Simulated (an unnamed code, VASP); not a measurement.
# ZnO (zincite) in two plane-wave programs

Wanted: the spread between two codes on one cell, functional and k mesh. The cell is taken from a series of runs on this material, whose earlier steps may have relaxed or scaled it; both programs get it as it stands.

Program: the unnamed code. Level of theory: plane waves, with VASP 6.6.1 beside it; single point at r2SCAN with rVV10. Results are calculated unless marked as measured.

## (1) The structure

Symmetry: P6_3mc, No. 186, hexagonal system. The conventional cell has a = 3.234 Å, b = 3.234 Å, c = 5.207 Å, α = 90.00°, β = 90.00°, γ = 120.00°. Nearest to Zn lie 4 O at 1.97 to 1.98 Å. O has 4 Zn at 1.97 to 1.98 Å nearest. Farther neighbours and most contacts between anions are not listed.

## (2) the unnamed code: single point, r2SCAN with rVV10

The unnamed code runs on its default PAW (the set named soft_2) files.

With cell and atoms fixed, the geometry can't cause a difference; cores, projectors, grids and the points listed under the comparison can.

File input.yaml:

```yaml
crystal:
  lattice:
    - [3.2335807289, 0.0, 0.0]
    - [-1.6167903645, 2.8003630564, 0.0]
    - [0.0, 0.0, 5.2065965983]
  atoms:
    - { symbol: Zn, position: [0.3333333333, 0.6666666667, 0.4994298289] }
    - { symbol: Zn, position: [0.6666666667, 0.3333333333, 0.9994298289] }
    - { symbol: O, position: [0.6666666667, 0.3333333333, 0.3795801711] }
    - { symbol: O, position: [0.3333333333, 0.6666666667, 0.8795801711] }
hamiltonian:
  xc: r2scan
  pseudopotentials: { kind: paw }
  dispersion: rvv10
kpoints:
  mp_grid: { grid: [12, 12, 7] }
scf:
  occupations: { method: tetrahedron }
output:
  forces: true
  stress: true
```

The run is started by

```bash
$ dft run input.yaml --threads 2 --pin off --max-ram 4608MiB --backend cpu --events-out ev --progress --plain --runs-dir out
```

Numbers of over 12 decimals in the logs are rounded to 6 here.

Log:

```text
Warning: output.forces, output.stress, relax.cell or npt_langevin: where a Kohn–Sham band that disperses or a degenerate level is filled in part under the method tetrahedron, the forces or the stress that this run publishes need not agree with its energy (scf.occupations.method in the input reference, under Limitations); prefer a smearing scheme for the forces or the stress
Engine: dft, aarch64-unknown-linux-gnu
Pseudopotentials: kind: paw
Pseudopotential: Zn, paw, valence charge 12, recommended cutoff 500 eV (meta_gga), Zn.paw
Pseudopotential: O, paw, valence charge 6, recommended cutoff 500 eV (meta_gga), O.paw
Functional definition: r2SCAN+rVV10
  parameter k0 = 0.174
  parameter k1 = 0.065
  parameter a1 = 4.9479
  exchange = r2scan_x(k0 = k0, k1 = k1, a1 = a1)
  correlation = r2scan_c + rvv10(11.95, 0.0093)
Crystal: 4 atoms, lattice volume = 47.147 Å³
Basis set: ecut = 500 eV, 1165 PW (Γ), exchange–correlation on 108×108×180 points (64 copies of the dense FFT grid, shifted against one another)
Bands: 22, of which v1, the nominal top of the filled ones, is band 18 counted from 1 (17 counted from 0)
Symmetry: 12 space group operations
Space group: P63mc (ITA 186), of the structure as read, at distance tolerance 3.6e-5 Å
k-points: 76 of 1008 (time reversal used)
Non-local potential: Zn, projectors of the file, l = 0: 2, l = 1: 2, l = 2: 3, l = 3: 1
Non-local potential: O, projectors of the file, l = 0: 2, l = 1: 2, l = 2: 1
PAW form: soft (Blöchl's): semilocal exchange-correlation on the pseudo side does not see the compensation charge
rVV10 density: all electrons in the spheres
PAW frozen core: Zn, regenerated for the run's functional (the file was generated under x = pbe(κ = 0.804, μ = 0.219515), c = pbe(β = 0.066725))
PAW frozen core: O, regenerated for the run's functional (the file was generated under x = pbe(κ = 0.804, μ = 0.219515), c = pbe(β = 0.066725))
PAW one-centre angular grid: Zn, 590 points (default); XC on 261 of its mesh's 2673 points in the sphere
PAW one-centre angular grid: O, 302 points (default); XC on 160 Gauss nodes
Initial density: superposition of atomic densities (neutral atoms: chi_scale 0, normalization atom), corrected by the library's trained network
Initial wavefunctions: pseudopotential atomic-orbital guess
Functional: x = r2scan, c = r2scan + rvv10(b = 11.95, C = 0.0093); τ floored in thin density (d = 2e-4 eV/Å³)
SCF iter   1: F=—  HF=-7787.037273 eV  |F-HF|=—  |Δ(HF+E_count)|=         —  Δρ=1.88e-2  dr2=7.54e-2  dr2_τ=9.32e-2  ethr=1.77e-3  ⟨swp⟩=5.9  Hψ=7539  notcnv=0
preconditioner: auto → Resta (q_TF=auto, 2.608 Å⁻¹)  ε∞=6.6  [insulator: Δε(μ)=1.296 eV  Ē_g=13.664 eV  n_scr=22 (ndim 8)  ℏωp=32.4 eV  f_vac=0.036  ε∞_Penn≈6.6]
SCF iter   2: F=—  HF=-7787.067569 eV  |F-HF|=—  |Δ(HF+E_count)|=   3.03e-2  Δρ=4.58e-3  dr2=7.94e-3  dr2_τ=5.70e-4  ethr=2.10e-4  ⟨swp⟩=2.5  Hψ=3840  notcnv=0
SCF iter   3: F=—  HF=-7787.065096 eV  |F-HF|=—  |Δ(HF+E_count)|=   2.47e-3  Δρ=4.47e-3  dr2=4.49e-3  dr2_τ=1.74e-4  ethr=2.20e-5  ⟨swp⟩=2.1  Hψ=3197  notcnv=0
SCF iter   4: F=—  HF=-7787.064351 eV  |F-HF|=—  |Δ(HF+E_count)|=   7.45e-4  Δρ=1.32e-3  dr2=5.38e-4  dr2_τ=1.53e-5  ethr=1.25e-5  ⟨swp⟩=2.0  Hψ=1976  notcnv=0
SCF iter   5: F=—  HF=-7787.064252 eV  |F-HF|=—  |Δ(HF+E_count)|=   9.90e-5  Δρ=2.67e-4  dr2=1.80e-5  dr2_τ=2.92e-6  ethr=1.49e-6  ⟨swp⟩=2.9  Hψ=3304  notcnv=0
SCF iter   6: F=—  HF=-7787.064266 eV  |F-HF|=—  |Δ(HF+E_count)|=   1.40e-5  Δρ=1.12e-4  dr2=6.76e-6  dr2_τ=2.40e-7  ethr=5.01e-8  ⟨swp⟩=2.1  Hψ=3169  notcnv=0
SCF iter   7: F=—  HF=-7787.064265 eV  |F-HF|=—  |Δ(HF+E_count)|=   1.33e-6  Δρ=2.33e-5  dr2=1.93e-7  dr2_τ=3.09e-8  ethr=1.88e-8  ⟨swp⟩=2.2  Hψ=3216  notcnv=0
SCF iter   8: F=-7787.064265 eV  HF=-7787.064265 eV  |F-HF|=3.06e-8  |Δ(HF+E_count)|=   2.15e-8  Δρ=1.02e-5  dr2=4.41e-8  dr2_τ=1.75e-9  ethr=2.78e-10  ⟨swp⟩=4.0  Hψ=5837  notcnv=0
SCF 1 converged in 8 iterations: F = -7787.064265 eV  dr2 = 4.41e-8
  greatest PAW one-centre occupation: 0.987 electrons in one spin orbital (limit 2), on the Zn atom at site 0 (counted from 0), in its partial waves of l = 2
SCF converged after 8 iterations
Stability not checked: this state was not tested for a lower state beside it, because cold or Methfessel-Paxton smearing, or corrected tetrahedra, fill the levels in a way that the test cannot read (fill_not_monotonic; see scf.lower_state_search)
Free energy (F): -7787.064265 eV
Harris-Foulkes:  -7787.064265 eV  (|F-HF|=3.06e-8)
Internal energy: -7787.064265 eV  (E = F + TS)
E sigma→0 (E₀):  -7787.064265 eV
Fermi energy:    6.985443 eV
--- Per-component energies (eV) ---
  E_band       = 50.042847
  E_kinetic    = 612.577465
  E_local      = -4001.039808  (includes V_loc(G=0)·N_el)
  E_nonlocal   = 1342.018635
  E_hartree    = 1650.563786
  E_xc         = -389.980933
  E_vxc        = -314.921539  (∫ρ·V_xc dr)
  E_paw        = -4028.616615  (= ΣΔE_a)
  E_vpaw       = -908.863863  (= ΣTr[D̂ρ^β])
  E_aug_tail   = 0.001509  (compensation charges beyond the density's cutoff)
  E_vtau       = 19.139306  (kinetic-family band-sum trace: ∫τ·v_τ [+ j·A + Jᵃ·Aᵃ] dr)
  E_ewald      = -2972.159184
  E_core_change = -0.429119  (= ΣΔE_core)
  E_smearing   = -0.000000  (= −TS)
  E_closure    = -0.000000  (closes the sum)
  Σ components = -7787.064265   (vs F -7787.064265, Δ=0.00e0)
--- Forces (eV/Å), atoms counted from 1 ---
  atom   1  Zn     0.00000000    -0.00000000     0.01521477
  atom   2  Zn    -0.00000000     0.00000000     0.01521477
  atom   3  O      0.00000000    -0.00000000    -0.01524960
  atom   4  O      0.00000000     0.00000000    -0.01524960
  max |Σ_I F_I| component: 6.96e-5 eV/Å
--- Stress (GPa, compression-positive) ---
       -1.034134       0.000000      -0.000000
        0.000000      -1.034134       0.000000
       -0.000000       0.000000      -1.177879
  P = ⅓ Tr σ = -1.0820 GPa (-10.820 kbar)
--- Band table (eV; the first three rows and the last of 76) ---
  k-point 0: bands = [... 14 lower, 6.1701, 6.8841, 6.9854, 6.9854, 8.1668, 12.8331, 15.7655, 20.7216]
  k-point 1: bands = [... 14 lower, 6.2113, 6.4839, 6.9461, 6.9461, 8.6368, 12.6293, 15.9468, 20.7207]
  k-point 2: bands = [... 14 lower, 6.3266, 6.3266, 6.8354, 6.8354, 9.4948, 12.0853, 16.4583, 19.7340]
  k-point 75: bands = [... 14 lower, 4.0082, 4.4380, 5.6591, 5.6591, 15.3865, 15.4974, 15.6542, 15.6542]
```

Elapsed: 8.7 s, on 2 threads of Arm Neoverse V2, shared host; peak memory 0.55 GiB.

The run ends at a pressure of -1.08 GPa, with forces up to 0.015 eV/Å.

## (3) VASP: single point, r2SCAN with rVV10

The same cell, functional, mesh and smearing now go to VASP, with its own data sets and cutoff.

Lines of VASP's logs that name or quote its potential files are left out.

File INCAR:

```
SYSTEM = ZnO
PREC = Accurate
ENCUT = 670
EDIFF = 1E-06
NELM = 100
ISMEAR = -5
SIGMA = 0.1
LREAL = .FALSE.
ALGO = Normal
METAGGA = R2SCAN
LUSE_VDW = .TRUE.
IVDW_NL = 2
BPARAM = 11.95
CPARAM = 0.0093
LASPH = .TRUE.
NBANDS = 32
LORBIT = 11
LWAVE = .FALSE.
LCHARG = .FALSE.
KPAR = 2
ISIF = 2
```

File POSCAR:

```
ZnO
1.0
    3.2335807289      0.0000000000      0.0000000000
   -1.6167903645      2.8003630564      0.0000000000
    0.0000000000      0.0000000000      5.2065965983
Zn O
2 2
Direct
    0.3333333333      0.6666666667      0.4994298289
    0.6666666667      0.3333333333      0.9994298289
    0.6666666667      0.3333333333      0.3795801711
    0.3333333333      0.6666666667      0.8795801711
```

File KPOINTS:

```
Automatic mesh
0
Gamma
12 12 7
0 0 0
```

The projector-augmented-wave data sets are Zn_sv_GW and O_GW (PBE family, release 64).

The run is started by

```bash
$ mpirun -np 2 vasp_std
```

Log:

```text
[banner, memory and clock lines left out]
running    2 mpi-ranks, on    1 nodes
 distrk:  each k-point on    1 cores,    2 groups
 distr:  one band on    1 cores,    1 groups

 POSCAR found type information on POSCAR ZnO
 POSCAR found :  2 types and       4 ions
|                                                                             |
|               ----> ADVICE to this user running VASP <----                  |
|                                                                             |
|     You have switched on vdW-DFT.                                           |
|     This routine was written and supplied by Jiri Klimes. We recommend      |
|     that you carefully read and cite the following publications:            |
|       J. Klimes, D.R. Bowler, A. Michelides                                 |
|          J. Phys.: Cond Matt. 22 022201 (2010)                              |
|       J. Klimes, D.R. Bowler, A. Michelides                                 |
|          Phys. Rev. B. 83, 195131 (2011)                                    |
|     and references therein.                                                 |
|                                                                             |

|                                                                             |
|               ----> ADVICE to this user running VASP <----                  |
|                                                                             |
|     You enforced a specific xc type in the INCAR file but a different       |
|     [... a line on the potential file left out ...]
|     I HOPE YOU KNOW WHAT YOU ARE DOING!                                     |
|                                                                             |

 LDA part: xc-table for (None), standard interpolation
 POSCAR, INCAR and KPOINTS ok, starting setup
 FFT: planning ... GRIDC
 FFT: planning ... GRID_SOFT
 FFT: planning ... GRID
 WAVECAR not read
 entering main loop
       N       E                     dE             d eps       ncg     rms          rms(c)
Total rVV10 correction in eV:      1.5889366    52.0000454
Total rVV10 correction in eV:      1.5889366    52.0000454
DAV:   1     0.960704632155E+03    0.96070E+03   -0.35604E+04  7688   0.107E+04
DAV:   2     0.782839962176E+02   -0.88242E+03   -0.85700E+03  9328   0.222E+03
DAV:   3    -0.417584275891E+02   -0.12004E+03   -0.11905E+03  9720   0.812E+02
DAV:   4    -0.470479047452E+02   -0.52895E+01   -0.52817E+01  8392   0.125E+02
DAV:   5    -0.473162818911E+02   -0.26838E+00   -0.26819E+00  7672   0.252E+01    0.858E+00
Total rVV10 correction in eV:      1.6279073    52.0000459
Total rVV10 correction in eV:      1.6279073    52.0000459
DAV:   6    -0.347178101287E+02    0.12598E+02   -0.78746E+00  9592   0.323E+02    0.382E+00
Total rVV10 correction in eV:      1.6466742    52.0000460
Total rVV10 correction in eV:      1.6466742    52.0000460
DAV:   7    -0.347622676006E+02   -0.44457E-01   -0.42426E+00  7848   0.139E+02    0.233E+00
Total rVV10 correction in eV:      1.6470759    52.0000460
Total rVV10 correction in eV:      1.6470759    52.0000460
DAV:   8    -0.347686629211E+02   -0.63953E-02   -0.17977E-01  8912   0.295E+01    0.136E+00
Total rVV10 correction in eV:      1.6605696    52.0000460
Total rVV10 correction in eV:      1.6605696    52.0000460
DAV:   9    -0.347852006216E+02   -0.16538E-01   -0.86342E-02  8912   0.186E+01    0.586E-01
Total rVV10 correction in eV:      1.6606497    52.0000460
Total rVV10 correction in eV:      1.6606497    52.0000460
DAV:  10    -0.347826875392E+02    0.25131E-02   -0.40868E-02  9624   0.125E+01    0.410E-01
Total rVV10 correction in eV:      1.6608564    52.0000460
Total rVV10 correction in eV:      1.6608564    52.0000460
DAV:  11    -0.347805744878E+02    0.21131E-02   -0.95114E-03  8280   0.318E+00    0.591E-02
Total rVV10 correction in eV:      1.6611724    52.0000460
Total rVV10 correction in eV:      1.6611724    52.0000460
DAV:  12    -0.347806632174E+02   -0.88730E-04   -0.92895E-04  9144   0.233E+00    0.426E-02
Total rVV10 correction in eV:      1.6613438    52.0000460
Total rVV10 correction in eV:      1.6613438    52.0000460
DAV:  13    -0.347806335167E+02    0.29701E-04   -0.19326E-04  8392   0.682E-01    0.912E-03
Total rVV10 correction in eV:      1.6612888    52.0000460
Total rVV10 correction in eV:      1.6612888    52.0000460
DAV:  14    -0.347806207171E+02    0.12800E-04   -0.44185E-06  4672   0.256E-01    0.401E-03
Total rVV10 correction in eV:      1.6612667    52.0000460
Total rVV10 correction in eV:      1.6612667    52.0000460
DAV:  15    -0.347806188790E+02    0.18381E-05   -0.20690E-06  3728   0.180E-01    0.115E-03
Total rVV10 correction in eV:      1.6612604    52.0000460
Total rVV10 correction in eV:      1.6612604    52.0000460
DAV:  16    -0.347806181496E+02    0.72940E-06   -0.13995E-06  4024   0.593E-02
Total rVV10 correction in eV:      1.6612594    52.0000460
Total rVV10 correction in eV:      1.6612594    52.0000460
Total rVV10 correction in eV:      1.6612583    52.0000460
Total rVV10 correction in eV:      1.6612583    52.0000460
   1 F= -.34780618E+02 E0= -.34780618E+02  d E =0.000000E+00
```

OUTCAR, selected parts (step 3):

```text
ion  position               nearest neighbor table
   1  0.333  0.667  0.499-   3 1.97   3 1.97   3 1.97   4 1.98
   2  0.667  0.333  0.999-   4 1.97   4 1.97   4 1.97   3 1.98
   3  0.667  0.333  0.380-   1 1.97   1 1.97   1 1.97   2 1.98
   4  0.333  0.667  0.880-   2 1.97   2 1.97   2 1.97   1 1.98

  LATTYP: Found a hexagonal cell.
 ALAT       =     3.2335807289
 C/A-ratio  =     1.6101644075

 Subroutine GETGRP returns: Found 12 space group operations
 (whereof  6 operations were pure point group operations)

The static configuration has the point symmetry C_3v.
 The point group associated with its full space group is C_6v.

 Found     76 irreducible k-points:

   k-points           NKPTS =     76   k-points in BZ     NKDIM =     76   number of bands    NBANDS=     32

   dimension x,y,z NGX =    28 NGY =   28 NGZ =   48
   dimension x,y,z NGXF=    56 NGYF=   56 NGZF=   96

   ENCUT  =  670.0 eV  49.24 Ry    7.02 a.u.   6.82  6.82 10.99*2*pi/ulx,y,z

   NELECT =      52.0000    total number of electrons

 k-points in reciprocal lattice and weights: Automatic mesh
   0.00000000  0.00000000  0.00000000       0.001
   0.08333333  0.00000000  0.00000000       0.006
   0.16666667  0.00000000  0.00000000       0.006
   0.25000000  0.00000000  0.00000000       0.006
   0.33333333  0.00000000  0.00000000       0.006
   0.41666667  0.00000000  0.00000000       0.006
   0.50000000  0.00000000  0.00000000       0.003
   0.08333333  0.08333333  0.00000000       0.006
   0.16666667  0.08333333  0.00000000       0.012
[...]
0.33333333  0.25000000  0.42857143       0.024
   0.33333333  0.33333333  0.42857143       0.004

 average (electrostatic) potential at core
       1 -83.9161       2 -83.9161       3 -75.0412       4 -75.0412

 E-fermi :   2.9791

 k-point     1 :       0.0000    0.0000    0.0000
  band No.  band energies     occupation
    ...
     22       1.9196      2.00000
     23       1.9196      2.00000
     24       2.6333      2.00000
     25       2.7338      2.00000
     26       2.7338      2.00000
     27       3.9235      0.00000
     28       8.5867      0.00000
     29      11.5220      0.00000
     30      16.4663      0.00000
     31      16.4663      0.00000
    ...

 k-point     2 :       0.0833    0.0000    0.0000
  band No.  band energies     occupation
    ...
     22       1.6640      2.00000
     23       1.8224      2.00000
     24       2.3018      2.00000
     25       2.5865      2.00000
     26       2.6815      2.00000
     27       4.4484      0.00000
     28       8.8892      0.00000
     29      11.5118      0.00000
     30      15.6306      0.00000
     31      16.5429      0.00000
    ...

 k-point     3 :       0.1667    0.0000    0.0000
  band No.  band energies     occupation
    ...
     22       1.0046      2.00000
     23       1.5581      2.00000
     24       1.6540      2.00000
     25       2.4432      2.00000
     26       2.5339      2.00000
     27       5.3821      0.00000
     28       9.6364      0.00000
     29      11.4769      0.00000
     30      14.2487      0.00000
     31      16.1540      0.00000
    ...

  Total       -0.4161577     -0.4161577     -0.4395990      0.0000000      0.0000000      0.0000000
  in kB      -14.1421867    -14.1421867    -14.9387868      0.0000000      0.0000000      0.0000000
  external PRESSURE =     -14.4077201 kB  Pullay stress =       0.0000000 kB

  energy-cutoff  :      670.00
  volume of cell :       47.15
      direct lattice vectors                 reciprocal lattice vectors
     3.233580729  0.000000000  0.000000000     0.309254688  0.178548277  0.000000000
    -1.616790364  2.800363056  0.000000000     0.000000000  0.357096555  0.000000000
     0.000000000  0.000000000  5.206596598     0.000000000  0.000000000  0.192064044

 POSITION                                       TOTAL-FORCE (eV/Angst)
 -----------------------------------------------------------------------------------
     -0.00000      1.86691      2.60033         0.000000     -0.000000     -0.003142
      1.61679      0.93345      5.20363        -0.000000      0.000000     -0.003142
      1.61679      0.93345      1.97632         0.000000     -0.000000      0.003142
     -0.00000      1.86691      4.57962         0.000000     -0.000000      0.003142
 -----------------------------------------------------------------------------------
    total drift:                                0.000000     -0.000000     -0.088283

  FREE ENERGIE OF THE ION-ELECTRON SYSTEM (eV)
  ---------------------------------------------------
  free  energy   TOTEN  =       -34.7806181496 eV

  energy  without entropy=      -34.7806181496  energy(sigma->0) =      -34.78061815

 total charge
# of ion       s       p       d       f       tot
--------------------------------------------------
    1        2.221   6.191   9.535   0.008  17.955
    2        2.221   6.191   9.535   0.008  17.955
    3        1.524   3.442   0.000   0.000   4.966
    4        1.524   3.442   0.000   0.000   4.966
--------------------------------------------------
tot          7.491  19.266  19.070   0.015  45.843

[... 3 further parts left out ...]
```

The run ends at a pressure of -1.44 GPa, with forces up to 0.0031 eV/Å.

## (4) Differences

Known differences besides the PAW data sets themselves: VASP keeps PBE cores, the unnamed code makes them for the functional; the data sets hold 36 valence electrons in the unnamed code (default PAW (the set named soft_2) files) and 52 in VASP; the cutoff is 500 eV in the unnamed code and 670 eV in VASP. Total energies have different zeros and are not compared.

Compared:

| quantity | unnamed code | VASP | difference |
| --- | --- | --- | --- |
| pressure (GPa) | -1.08 | -1.44 | +0.36 |
| gap on the k mesh (eV) | 1.181 | 1.190 | -0.008 |

At this near-relaxed geometry the largest component of a force difference is 18 meV/Å. The unnamed code's pressure holds a Pulay correction of 0.10 GPa; VASP's holds none.

## (5) Looking for the cause

How far does this hang on the set-up? Further runs change one program's set-up at a time, as the table lists.

| run | difference in gap on the k mesh (eV) |
| --- | --- |
| as above | -0.0084 |
| VASP with the data sets Zn and O_h and a cutoff of 1230 eV | -7.6e-4 |

## (6) Results

```yaml
difference_in_gap_on_the_k_mesh_single_point_r2scan_with_rvv10: -0.0084 eV
r_m_s_force_difference_single_point_r2scan_with_rvv10: 11 meV/Å
```

**Reading.** The r.m.s. force difference is 11 meV/Å (single point, r2SCAN with rVV10), within the 12 meV/Å picked in this series as the mark of a large difference. For single point, r2SCAN with rVV10: with VASP with the data sets Zn and O_h and a cutoff of 1230 eV the difference in gap on the k mesh shrinks in size, from -0.0084 to -7.6e-4 eV. How closely two codes agree says nothing of how well the functional describes the real material.

[Lines on the potential files, build, host, timing and source positions are cut from VASP's logs without a mark.]

[Logs are printed without paths, hosts, clocks, repeated set-up lines and the standing remarks that a program may print on its own settings, such as how far it seeks lower states.]

[Hosts, paths, dates, database ids (printed as entryN), source tags and the programs' standing remarks are cut or masked in the printed files.]
